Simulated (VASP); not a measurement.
Question: What does PBEsol GGA, VASP's PBE PAW potentials (set 64) (VASP) give for CrO2 (rutile)?

Answer: 
```yaml
space_group: P4_2/mnm (136)
cell: a = 4.392 Å, b = 4.392 Å, c = 2.893 Å, α = 90.00°, β = 90.00°, γ = 90.00°
volume_per_atom: 9.30 Å³/atom
band gap (over mesh and band path): none (metal, semimetal or under 0.01 eV)
cell_moment: 4.00 μB
density: 5.00 g/cm³
```
Measured: a 4.419 Å (computed value off by -0.6 %), c 2.915 Å (computed value off by -0.8 %), as given by Zenji Hiroi, Progress in Solid State Chemistry (2015), arXiv:1503.02262. The calculation is for a static lattice, while the measured a, c hold thermal and zero-point effects, which are part of the difference.

The compound is CrO2 in the rutile structure. It was relaxed first. Symmetry was kept, so distortions that lower it aren't found.
